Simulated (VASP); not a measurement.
# Si (a cell with a defect) in VASP: a series of runs

Aim: see how the results for Si (a cell with a defect) move with the level of theory and the settings. Levels: HSE06, PBE. Tasks: single point.

Everything below comes from runs of VASP 6.6.1. Logs are shortened: lines on timing, memory, paths and dates and some standing lists are left out, and cuts for length are marked.

## Step 1: The cell of the first run

The cell holds a defect, 30 atoms: a = 9.474 Å, b = 9.474 Å, c = 9.474 Å, α = 109.47°, β = 109.47°, γ = 109.47°.

## Step 2: Single point, HSE06

POSCAR reads:

```
Si
1.0
   -5.4697269702      5.4697269702      5.4697269702
    5.4697269702     -5.4697269702      5.4697269702
    5.4697269702      5.4697269702     -5.4697269702
Si
30
Direct
    0.0004167464      0.0047887626      0.2515731304
    0.0011082097      0.2517508155      0.0063194973
    0.0004600479      0.5000622969      0.7485114162
    0.0007024182      0.7481051860      0.5004754453
    0.2476824490     -0.0004724869      0.0000499776
    0.2491021412      0.2539559435      0.7488771244
    0.2493054421      0.7482360517      0.2545847649
    0.4954934910     -0.0052027444      0.7466655613
    0.5014023324      0.2602877018      0.4999340512
    0.5021567438      0.4999374585      0.2618474396
    0.4952174464      0.7458563055     -0.0049585680
    0.7480290708      0.0003824602      0.5005110867
    0.7525336625      0.2518556778      0.2523487912
    0.7479550844      0.4998951334      0.0004898559
    0.7407406203      0.7393035612      0.7391437474
   -0.0010062669     -0.0004044587      0.5003507620
    0.0060839241      0.2604730560      0.2614920961
   -0.0008309441      0.4999773391      0.0002260320
   -0.0055954577      0.7480986400      0.7484242360
    0.2512672256      0.0048219020      0.2540184005
    0.2518518812      0.2539206341      0.0061826192
    0.2449163912      0.5000320963      0.7389438666
    0.2454966736      0.7390846805      0.5009607858
    0.4994228633      0.0001867614      0.0007515392
    0.4976076536      0.2515957117      0.7464121862
    0.4977813141      0.7460118305      0.2522040875
    0.7464691243     -0.0050373058      0.7491573036
    0.7464323193      0.2519895058      0.5004366354
    0.7466766441      0.4999811872      0.2522772582
    0.7458555934      0.7481095359     -0.0054354758
```

INCAR.step1 reads:

```
SYSTEM = Si
  PREC = Accurate
  ENCUT = 400
  EDIFF = 1E-5
  ISMEAR = -1
  SIGMA = 0.01
  LREAL = .FALSE.
  LASPH = .TRUE.
  NELM = 120
  ALGO = Normal
  ISIF = 2
  LWAVE = .TRUE.
  LCHARG = .FALSE.
  GGA = PE
  NBANDS = 81
  GGA_COMPAT = .FALSE.
```

INCAR.step2 reads:

```
SYSTEM = Si
  PREC = Accurate
  ENCUT = 400
  EDIFF = 1E-6
  ISMEAR = -1
  SIGMA = 0.01
  LREAL = .FALSE.
  LASPH = .TRUE.
  NELM = 120
  ALGO = Normal
  ISIF = 2
  LWAVE = .FALSE.
  LCHARG = .FALSE.
  GGA = PE
  LHFCALC = .TRUE.
  HFSCREEN = 0.2079
  PRECFOCK = Fast
  ISTART = 1
  NBANDS = 81
  GGA_COMPAT = .FALSE.
```

KPOINTS reads:

```
Automatic mesh
0
Gamma
  1 1 1
  0.25 0.25 0.25
```

Potentials or basis: VASP PAW PBE potentials, release 64 (Si).

The run is started by

```console
> cat potpaw_PBE.64/Si/POTCAR > POTCAR
> cp INCAR.step1 INCAR
> mpirun -np 1 vasp_std > vasp.out
> cp INCAR.step2 INCAR
> mpirun -np 1 vasp_std > vasp.out
```

OUTCAR:

```text
SYSTEM = Si
   PREC = Accurate
   ENCUT = 400
   EDIFF = 1E-6
   ISMEAR = -1
   LREAL = .FALSE.
   LASPH = .TRUE.
   NELM = 120
   ISIF = 2
   GGA = PE
   LHFCALC = .TRUE.
   HFSCREEN = 0.2079
   PRECFOCK = Fast
   ISTART = 1

 ion  position               nearest neighbor table
   1  0.000  0.005  0.252-  20 2.37  17 2.37  16 2.38  30 2.43
   2  0.001  0.252  0.006-  21 2.37  17 2.38  18 2.38  27 2.43
   3  0.000  0.500  0.749-  22 2.35  28 2.37  19 2.37  18 2.39
   4  0.001  0.748  0.500-  23 2.35  19 2.37  29 2.37  16 2.39
   5  0.248  1.000  0.000-  21 2.38  20 2.38  24 2.38  19 2.39
   6  0.249  0.254  0.749-  25 2.37  22 2.38  16 2.38  21 2.43
   7  0.249  0.748  0.255-  26 2.37  23 2.38  18 2.38  20 2.43
   8  0.495  0.995  0.747-  27 2.37  23 2.37  24 2.38  25 2.43
   9  0.501  0.260  0.500-  28 2.35  20 2.37  25 2.38
  10  0.502  0.500  0.262-  29 2.35  21 2.38  26 2.38
  11  0.495  0.746  0.995-  30 2.37  22 2.38  24 2.38  26 2.43
  12  0.748  0.000  0.501-  27 2.38  26 2.38  16 2.38  28 2.39
  13  0.753  0.252  0.252-  17 2.35  28 2.37  29 2.37  24 2.39
  14  0.748  0.500  0.000-  30 2.38  25 2.38  18 2.38  29 2.39
  15  0.741  0.739  0.739-  19 2.35  27 2.37  30 2.38
  16  0.999  1.000  0.500-   1 2.38   6 2.38  12 2.38   4 2.39
  17  0.006  0.260  0.261-  13 2.35   1 2.37   2 2.38
  18  0.999  0.500  0.000-   2 2.38   7 2.38  14 2.38   3 2.39
  19  0.994  0.748  0.748-  15 2.35   4 2.37   3 2.37   5 2.39
  20  0.251  0.005  0.254-   1 2.37   9 2.37   5 2.38   7 2.43
  21  0.252  0.254  0.006-   2 2.37  10 2.38   5 2.38   6 2.43
  22  0.245  0.500  0.739-   3 2.35  11 2.38   6 2.38
  23  0.245  0.739  0.501-   4 2.35   8 2.37   7 2.38
  24  0.499  0.000  0.001-   8 2.38  11 2.38   5 2.38  13 2.39
  25  0.498  0.252  0.746-   6 2.37   9 2.38  14 2.38   8 2.43
  26  0.498  0.746  0.252-   7 2.37  10 2.38  12 2.38  11 2.43
  27  0.746  0.995  0.749-   8 2.37  15 2.37  12 2.38   2 2.43
  28  0.746  0.252  0.500-   9 2.35   3 2.37  13 2.37  12 2.39
  29  0.747  0.500  0.252-  10 2.35  13 2.37   4 2.37  14 2.39
  30  0.746  0.748  0.995-  11 2.37  15 2.38  14 2.38   1 2.43

  LATTYP: Found a body centered cubic cell.
 ALAT       =    10.9394539404

  Lattice vectors:

 A1 = (  -5.4697269702,   5.4697269702,   5.4697269702)
 A2 = (   5.4697269702,  -5.4697269702,   5.4697269702)
 A3 = (   5.4697269702,   5.4697269702,  -5.4697269702)

Analysis of symmetry for initial positions (statically):
=====================================================================
 Subroutine PRICEL returns:
 Original cell was already a primitive cell.

 Routine SETGRP: Setting up the symmetry group for a
 body centered cubic supercell.

 Subroutine GETGRP returns: Found  1 space group operations
 (whereof  1 operations were pure point group operations)
 out of a pool of 48 trial point group operations.

The static configuration has the point symmetry C_1 .

Analysis of symmetry for dynamics (positions and initial velocities):
=====================================================================
 Subroutine PRICEL returns:
 Original cell was already a primitive cell.

 Routine SETGRP: Setting up the symmetry group for a
 body centered cubic supercell.

 Subroutine GETGRP returns: Found  1 space group operations
 (whereof  1 operations were pure point group operations)
 out of a pool of 48 trial point group operations.

The dynamic configuration has the point symmetry C_1 .

 Subroutine INISYM returns: Found  1 space group operations
 (whereof  1 operations are pure point group operations),
 and found     1 'primitive' translations

----------------------------------------------------------------------------------------

                                     Primitive cell

  volume of cell :     654.5713

  direct lattice vectors                    reciprocal lattice vectors
    -5.469726970  5.469726970  5.469726970     0.000000000  0.091412241  0.091412241
     5.469726970 -5.469726970  5.469726970     0.091412241  0.000000000  0.091412241
     5.469726970  5.469726970 -5.469726970     0.091412241  0.091412241  0.000000000

  length of vectors
     9.473845016  9.473845016  9.473845016     0.129276431  0.129276431  0.129276431

  position of ions in fractional coordinates (direct lattice)
     0.000416746  0.004788763  0.251573130
     0.001108210  0.251750816  0.006319497
     0.000460048  0.500062297  0.748511416
     0.000702418  0.748105186  0.500475445
     0.247682449  0.999527513  0.000049978
     0.249102141  0.253955944  0.748877124
[... 22 lines left out ...]
     0.746676644  0.499981187  0.252277258
     0.745855593  0.748109536  0.994564524

  ion indices of the primitive-cell ions
   primitive index   ion index
                 1           1
                 2           2
                 3           3
                 4           4
                 5           5
                 6           6
[... 22 lines left out ...]
                29          29
                30          30

----------------------------------------------------------------------------------------

 KPOINTS: Automatic mesh

Automatic generation of k-mesh.
 Grid dimensions read from file:
 generate k-points for:    1    1    1

 Generating k-lattice:

  Cartesian coordinates                     Fractional coordinates (reciprocal lattice)
     0.000000000  0.091412241  0.091412241     1.000000000  0.000000000  0.000000000
     0.091412241  0.000000000  0.091412241     0.000000000  1.000000000  0.000000000
     0.091412241  0.091412241  0.000000000     0.000000000  0.000000000  1.000000000

  Length of vectors
     0.129276431  0.129276431  0.129276431

  Shift w.r.t. Gamma in fractional coordinates (k-lattice)
     0.250000000  0.250000000  0.250000000

 Subroutine IBZKPT returns following result:
 ===========================================

 Found      1 irreducible k-points:

 Following reciprocal coordinates:
            Coordinates               Weight
  0.250000  0.250000  0.250000      2.000000
   k-points           NKPTS =      1   k-points in BZ     NKDIM =      2   number of bands    NBANDS=     81
   number of dos      NEDOS =    301   number of ions     NIONS =     30
   total plane-waves  NPLWV = 262144
   dimension x,y,z NGX =    64 NGY =   64 NGZ =   64
   dimension x,y,z NGXF=   128 NGYF=  128 NGZF=  128
   ions per type =              30
   NGX,Y,Z   is equivalent  to a cutoff of  11.23, 11.23, 11.23 a.u.
   NGXF,Y,Z  is equivalent  to a cutoff of  22.46, 22.46, 22.46 a.u.
 SYSTEM =  Si
   PREC   = accura    normal or accurate (medium, high low for compatibility)
   ISTART =      1    job   : 0-new  1-cont  2-samecut
   ICHARG =      0    charge: 1-file 2-atom 10-const
   ISPIN  =      1    spin polarized calculation?
   LNONCOLLINEAR =      F non collinear calculations
   LSORBIT =      F    spin-orbit coupling
   LASPH  =      T    aspherical Exc in radial PAW
   ENCUT  =  400.0 eV  29.40 Ry    5.42 a.u.  15.45 15.45 15.45*2*pi/ulx,y,z
   NELM   =    120;   NELMIN=  2; NELMDL=  0     # of ELM steps
   EDIFF  = 0.1E-05   stopping-criterion for ELM
   LREAL  =      F    real-space projection
   EDIFFG = 0.1E-04   stopping-criterion for IOM
   NSW    =      0    number of steps for IOM
   IBRION =     -1    ionic relax: 0-MD 1-quasi-New 2-CG
   NFREE  =      0    steps in history (QN), initial steepest desc. (CG)
   ISIF   =      2    stress and relaxation
   ISYM   =      3    0-nonsym 1-usesym 2-fastsym
   POTIM  = 0.5000    time-step for ionic-motion
   TEBEG  =    0.0;   TEEND  =   0.0 temperature during run
   PSTRESS=    0.0 pullay stress
   NELECT =     120.0000    total number of electrons
   NUPDOWN=      -1.0000    fix difference up-down
   EMIN   =  10.00;   EMAX   =-10.00  energy-range for DOS
   EFERMI =   0.00;   METHOD = LEGACY
   ISMEAR =    -1;   SIGMA  =   0.01  broadening in eV -4-tet -1-fermi 0-gaus
   EFERMI_NEDOS =   21; number of points for ismear=-14 and -15
   IALGO  =     38    algorithm
   IMIX   =      1    mixing-type and parameters
     AMIX     =   0.40;   BMIX     =  1.00
     AMIX_MAG =   1.60;   BMIX_MAG =  1.00
  volume/ion in A,a.u.               =      21.82       147.24
  Fermi-wavevector in a.u.,A,eV,Ry     =   0.930000  1.757445 11.767678  0.864900
  Thomas-Fermi vector in A             =   2.056342
   LORBIT       =      0    0 simple, 1 ext, 2 COOP (PROOUT), +10 PAW based schemes
   GGA     = PE    functional components
   LHFCALC =     T    Hartree Fock is set to
   PRECFOCK=fast      Normal, Fast or Accurate (Low or Medium for compatibility)
   ENCUT4O =  -1.0   cutoff for four orbital integrals eV
   NKREDX  =     1    reduce k-point grid by
   NKREDY  =     1    reduce k-point grid by
   NKREDZ  =     1    reduce k-point grid by
   AEXX    =    0.2500 exact exchange contribution
   HFSCREEN=    0.2079 screening length (either q_TF or 0.3 A-1)
   HFSCREENC=   0.2079 screening length for correlation (either q_TF or 0.3 A-1)
   ENCUTFOCK=  -1.0 apply spherical cutoff to Coloumb kernel
   IVDW    =     0    specifies the selected vdW correction
   LEPSILON=     F    determine dielectric tensor
   LRPA    =     F    only Hartree local field effects (RPA)
 non-spin polarized calculation
  energy-cutoff  :      400.00
  volume of cell :      654.57
 maximum number of plane-waves:     11872
 NGX is ok and might be reduce to    64
  NGX = 32; NGY = 32; NGZ = 32

 number of electron     119.9999998 magnetization

 Free energy of the ion-electron system (eV)
  ---------------------------------------------------
  ext. energy  EPLUGINS =         0.00000000
  ---------------------------------------------------
  free energy    TOTEN  =      -180.21209520 eV

  energy without entropy =     -180.21180084  energy(sigma->0) =     -180.21194802

 E-fermi :   5.1229     XC(G=0):  -7.5873

 val. band max:        5.0530374822   @ k =   0.2500   0.2500   0.2500
 cond. band min:       5.1928187165   @ k =   0.2500   0.2500   0.2500
 fundamental gap:      0.1397812343
 Fermi energy:         5.1229280994

 k-point     1 :       0.2500    0.2500    0.2500
  band No.  band energies     occupation
      1      -7.5201      2.00000
      2      -7.5125      2.00000
      3      -7.4677      2.00000
      4      -7.0723      2.00000
      5      -5.4984      2.00000
      6      -5.4879      2.00000
[... 64 lines left out ...]
     71       7.2087      0.00000
     72       7.2142      0.00000
 [bands above 72 left out]

------------------------ aborting loop because EDIFF is reached ----------------------------------------

  FORCE on cell =-STRESS in cart. coord.  units (eV):
  Direction    XX          YY          ZZ          XY          YZ          ZX
  --------------------------------------------------------------------------------------
  -------------------------------------------------------------------------------------
  Total      -14.5938568    -15.8099506    -14.6466310     -3.7796215      3.7791488     -2.7864650
  in kB      -35.7210097    -38.6976115    -35.8501838     -9.2512828      9.2501259     -6.8203592
  external PRESSURE =     -36.7562683 kB  Pullay stress =       0.0000000 kB

 VOLUME and BASIS-vectors are now :
 -----------------------------------------------------------------------------
  energy-cutoff  :      400.00
  volume of cell :      654.57
      direct lattice vectors                 reciprocal lattice vectors
    -5.469726970  5.469726970  5.469726970     0.000000000  0.091412241  0.091412241
     5.469726970 -5.469726970  5.469726970     0.091412241  0.000000000  0.091412241
     5.469726970  5.469726970 -5.469726970     0.091412241  0.091412241  0.000000000

 POSITION                                       TOTAL-FORCE (eV/Angst)
 -----------------------------------------------------------------------------------
      1.39995      1.35212     -1.34756        -0.086137      0.044188     -0.006009
      1.40551     -1.33638      1.34850         0.129396      0.065753      0.015874
      6.82684      1.36147     -1.35643         0.009105     -0.071899     -0.009887
      6.82555     -1.35063      1.35831         0.011885     -0.005041     -0.039205
      4.11266     -4.11211      6.82162        -0.017887      0.010832     -0.019418
      4.12270      4.06960     -1.34456        -0.041683     -0.116300      0.084823
[... 22 lines left out ...]
      0.03053      2.72924      5.43899        -0.007136      0.072155      0.005425
      5.45232      5.42767      2.73158         0.072630      0.020962     -0.062252
 -----------------------------------------------------------------------------------
    total drift:                                0.000053     -0.000036     -0.000045

  FREE ENERGIE OF THE ION-ELECTRON SYSTEM (eV)
  ---------------------------------------------------
  free  energy   TOTEN  =      -180.2120951972 eV

  energy  without entropy=     -180.2118008434  energy(sigma->0) =     -180.21194802
```

Wall time 16 min (1 thread of Oxide Virtual Turin-like, shared host); peak memory 0.67 GiB.

Results:

```yaml
Free_energy: -180.2121 eV
Pressure: -3.7 GPa
Largest_force: 0.231 eV/Å
```

Forces in eV/Å, atoms in the order of the input:
```
Si  -0.086  0.044 -0.006
Si   0.129  0.066  0.016
Si   0.009 -0.072 -0.010
Si   0.012 -0.005 -0.039
Si  -0.018  0.011 -0.019
Si  -0.042 -0.116  0.085
Si  -0.071 -0.027  0.074
Si  -0.085 -0.006 -0.113
Si  -0.022  0.144 -0.074
Si  -0.187 -0.071 -0.002
Si   0.008  0.082  0.096
Si  -0.016 -0.019  0.017
Si   0.031 -0.007 -0.010
Si   0.017 -0.024  0.012
Si   0.082 -0.037  0.201
Si  -0.015 -0.008 -0.019
Si  -0.072 -0.148 -0.021
Si   0.016  0.026  0.014
Si  -0.032  0.006  0.014
Si  -0.010 -0.040 -0.086
Si   0.078  0.109 -0.036
Si  -0.003  0.079 -0.189
Si   0.212  0.043  0.081
Si   0.022  0.019 -0.017
Si   0.020 -0.070  0.134
Si   0.086 -0.087  0.013
Si  -0.113  0.008 -0.084
Si  -0.016  0.007  0.028
Si  -0.007  0.072  0.005
Si   0.073  0.021 -0.062
```

Stress tensor (GPa, compression positive):
```
-3.57 -0.93 -0.68
-0.93 -3.87  0.93
-0.68  0.93 -3.59
```

Caveat: the k points lie up to 0.81 Å⁻¹ apart, too coarse for converged energies, forces and pressures; the PAW data sets were made with another functional, which shifts forces and pressure a little.

(Continued in part 2 of 2.)
